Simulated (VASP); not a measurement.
# MoWSe4 in VASP: reference runs

Reference runs on MoWSe4: the cell as given.

Everything below comes from runs of VASP 6.6.1. Logs are shortened: lines on timing, memory, paths and dates and some standing lists are left out, and cuts for length are marked.

### 1 The cell of the first run

The cell holds a slab with vacuum, 12 atoms: a = 3.319 Å, b = 3.319 Å, c = 47.926 Å, α = 90.00°, β = 90.00°, γ = 60.01°.

### 2 Single point, PBE (the (0 0 1) slab of MoWSe4, cut from the database cell, not relaxed)

File INCAR:

```
SYSTEM = MoWSe4
PREC = Accurate
ENCUT = 520
EDIFF = 1E-7
ISMEAR = -1
SIGMA = 0.05
LREAL = .False.
LASPH = .True.
NELM = 80
ALGO = Normal
ISIF = 2
LWAVE = .False.
LCHARG = .False.
LDIPOL = .True.
IDIPOL = 3
DIPOL = 0.5 0.5 0.500
GGA = PE
NBANDS = 64
```

File KPOINTS:

```
regular mesh
0
Gamma
  9 9 1
  0 0 0
```

File POSCAR:

```
MoWSe4
1.0
    3.3192344970      0.0000000000      0.0000000000
    1.6591574455      2.8748068139      0.0000000000
    0.0000000000      0.0000000000     47.9259911599
Se W Mo
8 2 2
Direct
    0.6669337952      0.6669337952      0.1564912862
    0.6669939851      0.6669939851      0.2258644702
    0.3352893796      0.3352893796      0.2994593058
    0.3353044783      0.3353044783      0.3684682240
    0.6678221349      0.6678221349      0.6315317760
    0.6678823248      0.6678823248      0.7009049600
    0.3361777193      0.3361777193      0.7744997956
    0.3361928180      0.3361928180      0.8435087138
    0.3335563235      0.3335563235      0.1911689332
    0.3344446631      0.3344446631      0.6662094230
    0.6686148060      0.6686148060      0.3339862414
    0.6695031457      0.6695031457      0.8090267312
```

Potentials or basis: VASP PAW PBE potentials, release 64 (Se, W_sv, Mo_sv).

Run with:

```bash
cat potpaw_PBE.64/Se/POTCAR potpaw_PBE.64/W_sv/POTCAR potpaw_PBE.64/Mo_sv/POTCAR > POTCAR
mpirun -np 1 vasp_std > vasp.out
```

OUTCAR:

```text
SYSTEM = MoWSe4
   PREC = Accurate
   ENCUT = 520
   EDIFF = 1E-7
   ISMEAR = -1
   LREAL = .False.
   LASPH = .True.
   NELM = 80
   ISIF = 2
   GGA = PE

 ion  position               nearest neighbor table
   1  0.667  0.667  0.156-   9 2.54   9 2.54   9 2.54
   2  0.667  0.667  0.226-   9 2.54   9 2.54   9 2.54
   3  0.335  0.335  0.299-  11 2.53  11 2.53  11 2.53
   4  0.335  0.335  0.368-  11 2.53  11 2.53  11 2.53
   5  0.668  0.668  0.632-  10 2.54  10 2.54  10 2.54
   6  0.668  0.668  0.701-  10 2.54  10 2.54  10 2.54
   7  0.336  0.336  0.774-  12 2.53  12 2.53  12 2.53
   8  0.336  0.336  0.844-  12 2.53  12 2.53  12 2.53
   9  0.334  0.334  0.191-   1 2.54   1 2.54   1 2.54   2 2.54   2 2.54   2 2.54
  10  0.334  0.334  0.666-   5 2.54   5 2.54   5 2.54   6 2.54   6 2.54   6 2.54
  11  0.669  0.669  0.334-   4 2.53   4 2.53   4 2.53   3 2.53   3 2.53   3 2.53
  12  0.670  0.670  0.809-   8 2.53   8 2.53   8 2.53   7 2.53   7 2.53   7 2.53

  LATTYP: Found a base centered orthorhombic cell.
 ALAT       =     3.3196942682
 B/A-ratio  =     1.7317309526
 C/A-ratio  =    14.4368689669

  Lattice vectors:

 A1 = (  -1.6591574455,  -2.8748068139,   0.0000000000)
 A2 = (   3.3192344970,   0.0000000000,   0.0000000000)
 A3 = (   0.0000000000,   0.0000000000,  47.9259911599)

Analysis of symmetry for initial positions (statically):
=====================================================================
 Subroutine PRICEL returns:
 Original cell was already a primitive cell.

 Routine SETGRP: Setting up the symmetry group for a
 base centered orthorhombic supercell.

 Subroutine GETGRP returns: Found  2 space group operations
 (whereof  2 operations were pure point group operations)
 out of a pool of  8 trial point group operations.

The static configuration has the point symmetry C_1h.

Analysis of symmetry for dynamics (positions and initial velocities):
=====================================================================
 Subroutine PRICEL returns:
 Original cell was already a primitive cell.

 Routine SETGRP: Setting up the symmetry group for a
 base centered orthorhombic supercell.

 Subroutine GETGRP returns: Found  2 space group operations
 (whereof  2 operations were pure point group operations)
 out of a pool of  8 trial point group operations.

The dynamic configuration has the point symmetry C_1h.

 Subroutine INISYM returns: Found  2 space group operations
 (whereof  2 operations are pure point group operations),
 and found     1 'primitive' translations

----------------------------------------------------------------------------------------

                                     Primitive cell

  volume of cell :     457.3174

  direct lattice vectors                    reciprocal lattice vectors
     3.319234497  0.000000000  0.000000000     0.301274285 -0.173876544  0.000000000
     1.659157445  2.874806814  0.000000000     0.000000000  0.347849461  0.000000000
     0.000000000  0.000000000 47.925991160     0.000000000  0.000000000  0.020865505

  length of vectors
     3.319234497  3.319234497 47.925991160     0.347849461  0.347849461  0.020865505

  position of ions in fractional coordinates (direct lattice)
     0.666933795  0.666933795  0.156491286
     0.666993985  0.666993985  0.225864470
     0.335289380  0.335289380  0.299459306
     0.335304478  0.335304478  0.368468224
     0.667822135  0.667822135  0.631531776
     0.667882325  0.667882325  0.700904960
     0.336177719  0.336177719  0.774499796
     0.336192818  0.336192818  0.843508714
     0.333556323  0.333556323  0.191168933
     0.334444663  0.334444663  0.666209423
     0.668614806  0.668614806  0.333986241
     0.669503146  0.669503146  0.809026731

  ion indices of the primitive-cell ions
   primitive index   ion index
                 1           1
                 2           2
                 3           3
                 4           4
                 5           5
                 6           6
                 7           7
                 8           8
                 9           9
                10          10
                11          11
                12          12

----------------------------------------------------------------------------------------

 KPOINTS: regular mesh

Automatic generation of k-mesh.
 Grid dimensions read from file:
 generate k-points for:    9    9    1

 Generating k-lattice:

  Cartesian coordinates                     Fractional coordinates (reciprocal lattice)
     0.033474921 -0.019319616  0.000000000     0.111111111  0.000000000  0.000000000
     0.000000000  0.038649940  0.000000000     0.000000000  0.111111111  0.000000000
     0.000000000  0.000000000  0.020865505     0.000000000  0.000000000  1.000000000

  Length of vectors
     0.038649940  0.038649940  0.020865505

  Shift w.r.t. Gamma in fractional coordinates (k-lattice)
     0.000000000  0.000000000  0.000000000

 Subroutine IBZKPT returns following result:
 ===========================================

 Found     25 irreducible k-points:

 Following reciprocal coordinates:
            Coordinates               Weight
  0.000000  0.000000  0.000000      1.000000
  0.111111  0.000000  0.000000      4.000000
  0.222222  0.000000  0.000000      4.000000
  0.333333 -0.000000  0.000000      4.000000
  0.444444  0.000000  0.000000      4.000000
  0.111111  0.111111  0.000000      2.000000
[... 16 lines left out ...]
 -0.333333  0.333333  0.000000      2.000000
  0.444444  0.444444  0.000000      2.000000
   k-points           NKPTS =     25   k-points in BZ     NKDIM =     25   number of bands    NBANDS=     64
   number of dos      NEDOS =    301   number of ions     NIONS =     12
   total plane-waves  NPLWV = 282240
   dimension x,y,z NGX =    28 NGY =   28 NGZ =  360
   dimension x,y,z NGXF=    56 NGYF=   56 NGZF=  720
   ions per type =               8   2   2
   NGX,Y,Z   is equivalent  to a cutoff of  14.02, 14.02, 12.49 a.u.
   NGXF,Y,Z  is equivalent  to a cutoff of  28.05, 28.05, 24.98 a.u.
 SYSTEM =  MoWSe4
   PREC   = accura    normal or accurate (medium, high low for compatibility)
   ISTART =      0    job   : 0-new  1-cont  2-samecut
   ICHARG =      2    charge: 1-file 2-atom 10-const
   ISPIN  =      1    spin polarized calculation?
   LNONCOLLINEAR =      F non collinear calculations
   LSORBIT =      F    spin-orbit coupling
   LASPH  =      T    aspherical Exc in radial PAW
   ENCUT  =  520.0 eV  38.22 Ry    6.18 a.u.   6.17  6.17 89.11*2*pi/ulx,y,z
   NELM   =     80;   NELMIN=  2; NELMDL= -5     # of ELM steps
   EDIFF  = 0.1E-06   stopping-criterion for ELM
   LREAL  =      F    real-space projection
   EDIFFG = 0.1E-05   stopping-criterion for IOM
   NSW    =      0    number of steps for IOM
   IBRION =     -1    ionic relax: 0-MD 1-quasi-New 2-CG
   NFREE  =      0    steps in history (QN), initial steepest desc. (CG)
   ISIF   =      2    stress and relaxation
   ISYM   =      2    0-nonsym 1-usesym 2-fastsym
   POTIM  = 0.5000    time-step for ionic-motion
   TEBEG  =    0.0;   TEEND  =   0.0 temperature during run
   PSTRESS=    0.0 pullay stress
   NELECT =     104.0000    total number of electrons
   NUPDOWN=      -1.0000    fix difference up-down
   EMIN   =  10.00;   EMAX   =-10.00  energy-range for DOS
   EFERMI =   0.00;   METHOD = LEGACY
   ISMEAR =    -1;   SIGMA  =   0.05  broadening in eV -4-tet -1-fermi 0-gaus
   EFERMI_NEDOS =   21; number of points for ismear=-14 and -15
   IALGO  =     38    algorithm
   IMIX   =      4    mixing-type and parameters
     AMIX     =   0.40;   BMIX     =  1.00
     AMIX_MAG =   1.60;   BMIX_MAG =  1.00
  volume/ion in A,a.u.               =      38.11       257.18
  Fermi-wavevector in a.u.,A,eV,Ry     =   0.999264  1.888334 13.585793  0.998528
  Thomas-Fermi vector in A             =   2.131542
   LORBIT       =      0    0 simple, 1 ext, 2 COOP (PROOUT), +10 PAW based schemes
   GGA     = PE    functional components
   LHFCALC =     F    Hartree Fock is set to
   AEXX    =    0.0000 exact exchange contribution
   IVDW    =     0    specifies the selected vdW correction
   LEPSILON=     F    determine dielectric tensor
   LRPA    =     F    only Hartree local field effects (RPA)
 non-spin polarized calculation
  energy-cutoff  :      520.00
  volume of cell :      457.32
 maximum number of plane-waves:     12364
 NGX is ok and might be reduce to    28
   NGX = 13   NGY = 13   NGZ =179

 dipolmoment           0.000000      0.000000     -0.002726 electrons x Angstroem

 number of electron     104.0000002 magnetization

 dipolmoment           0.000000      0.000000      0.002722 electrons x Angstroem

 Free energy of the ion-electron system (eV)
  ---------------------------------------------------
  ext. energy  EPLUGINS =         0.00000000
  ---------------------------------------------------
  free energy    TOTEN  =       -83.19043382 eV

  energy without entropy =      -83.19043296  energy(sigma->0) =      -83.19043339

 E-fermi :   1.4462     XC(G=0):  -6.2221

 val. band max:        0.8382020228   @ k =  -0.3333   0.3333   0.0000
 cond. band min:       2.0369480062   @ k =  -0.3333   0.3333   0.0000
 fundamental gap:      1.1987459834
 Fermi energy:         1.4461877848

 k-point     1 :       0.0000    0.0000    0.0000
  band No.  band energies     occupation
      1     -73.2386      2.00000
      2     -73.2128      2.00000
      3     -60.2109      2.00000
      4     -60.1851      2.00000
      5     -37.4644      2.00000
      6     -37.4386      2.00000
[... 56 lines left out ...]
     63       3.7685      0.00000
     64       3.7692      0.00000

 k-point     2 :       0.1111    0.0000    0.0000
  band No.  band energies     occupation
      1     -73.2375      2.00000
      2     -73.2117      2.00000
      3     -60.2084      2.00000
      4     -60.1826      2.00000
      5     -37.4596      2.00000
      6     -37.4338      2.00000
[... 56 lines left out ...]
     63       3.6887      0.00000
     64       3.7202      0.00000

 k-point     3 :       0.2222    0.0000    0.0000
  band No.  band energies     occupation
      1     -73.2348      2.00000
      2     -73.2090      2.00000
      3     -60.2020      2.00000
      4     -60.1762      2.00000
      5     -37.4543      2.00000
      6     -37.4475      2.00000
[... 1396 lines left out ...]
     63       4.2952      0.00000
     64       4.3210      0.00000

 k-point    24 :       0.4444    0.4444    0.0000
  band No.  band energies     occupation
      1     -73.2298      2.00000
      2     -73.2040      2.00000
      3     -60.1899      2.00000
      4     -60.1641      2.00000
      5     -37.5703      2.00000
      6     -37.5445      2.00000
[... 56 lines left out ...]
     63       4.5948      0.00000
     64       4.6208      0.00000

 [... further k-points ...]

------------------------ aborting loop because EDIFF is reached ----------------------------------------

 vacuum level on the upper side and lower side of the slab       (xc-potential included)         0.007        -0.061

  FORCE on cell =-STRESS in cart. coord.  units (eV):
  Direction    XX          YY          ZZ          XY          YZ          ZX
  --------------------------------------------------------------------------------------
  -------------------------------------------------------------------------------------
  Total        1.8517025      1.8347137      4.4653029      0.0147182     -0.0084295     -0.0145977
  in kB        6.4873015      6.4277825     15.6438556      0.0515640     -0.0295322     -0.0511419
  external PRESSURE =       9.5196465 kB  Pullay stress =       0.0000000 kB

 VOLUME and BASIS-vectors are now :
 -----------------------------------------------------------------------------
  energy-cutoff  :      520.00
  volume of cell :      457.32
      direct lattice vectors                 reciprocal lattice vectors
     3.319234497  0.000000000  0.000000000     0.301274285 -0.173876544  0.000000000
     1.659157445  2.874806814  0.000000000     0.000000000  0.347849461  0.000000000
     0.000000000  0.000000000 47.925991160     0.000000000  0.000000000  0.020865505

 POSITION                                       TOTAL-FORCE (eV/Angst)
 -----------------------------------------------------------------------------------
      3.32026      1.91731      7.50000        -0.001574     -0.000909     -0.333726
      3.32056      1.91748     10.82478        -0.003816     -0.002204      0.297653
      1.66920      0.96389     14.35188        -0.001224     -0.000707     -0.248266
      1.66928      0.96394     17.65920        -0.001511     -0.000873      0.302265
      3.32468      1.91986     30.26679        -0.001575     -0.000909     -0.333564
      3.32498      1.92003     33.59156        -0.003819     -0.002206      0.297529
      1.67362      0.96645     37.11867        -0.001237     -0.000714     -0.248380
      1.67370      0.96649     40.42599        -0.001526     -0.000881      0.302435
      1.66057      0.95891      9.16196         0.005864      0.003386     -0.007040
      1.66500      0.96146     31.92875         0.005861      0.003384     -0.007117
      3.32863      1.92214     16.00662         0.002288      0.001321     -0.010914
      3.33305      1.92469     38.77341         0.002270      0.001311     -0.010874
 -----------------------------------------------------------------------------------
    total drift:                               -0.000058     -0.000033     -0.000912

  FREE ENERGIE OF THE ION-ELECTRON SYSTEM (eV)
  ---------------------------------------------------
  free  energy   TOTEN  =       -83.1904338191 eV

  energy  without entropy=      -83.1904329630  energy(sigma->0) =      -83.19043339

 vacuum level on the upper side and lower side of the slab         5.953         5.894
```

Run time: 25 min. Hardware: 1 thread of Intel Xeon Platinum 8375C at 2.90GHz (Ice Lake), shared host; peak memory 1 GiB.

What came out:

```
Free energy            : -83.1904 eV
Largest force          : 0.334 eV/Å
Band gap on the k mesh : 1.20 eV, direct
```

Forces on the atoms (eV/Å):
```
Se  -0.002 -0.001 -0.334
Se  -0.004 -0.002  0.298
Se  -0.001 -0.001 -0.248
Se  -0.002 -0.001  0.302
Se  -0.002 -0.001 -0.334
Se  -0.004 -0.002  0.298
Se  -0.001 -0.001 -0.248
Se  -0.002 -0.001  0.302
W    0.006  0.003 -0.007
W    0.006  0.003 -0.007
Mo   0.002  0.001 -0.011
Mo   0.002  0.001 -0.011
```

Levels at points of the mesh, in eV from the valence-band top:
```
           k point  band 50  band 51  band 52  band 53  band 54  band 55
(0.00, 0.00, 0.00)    -0.48    -0.04    -0.01     2.62     2.62     2.65
```

Caveat: spin-orbit coupling is left out, which moves the levels of the heavy elements.
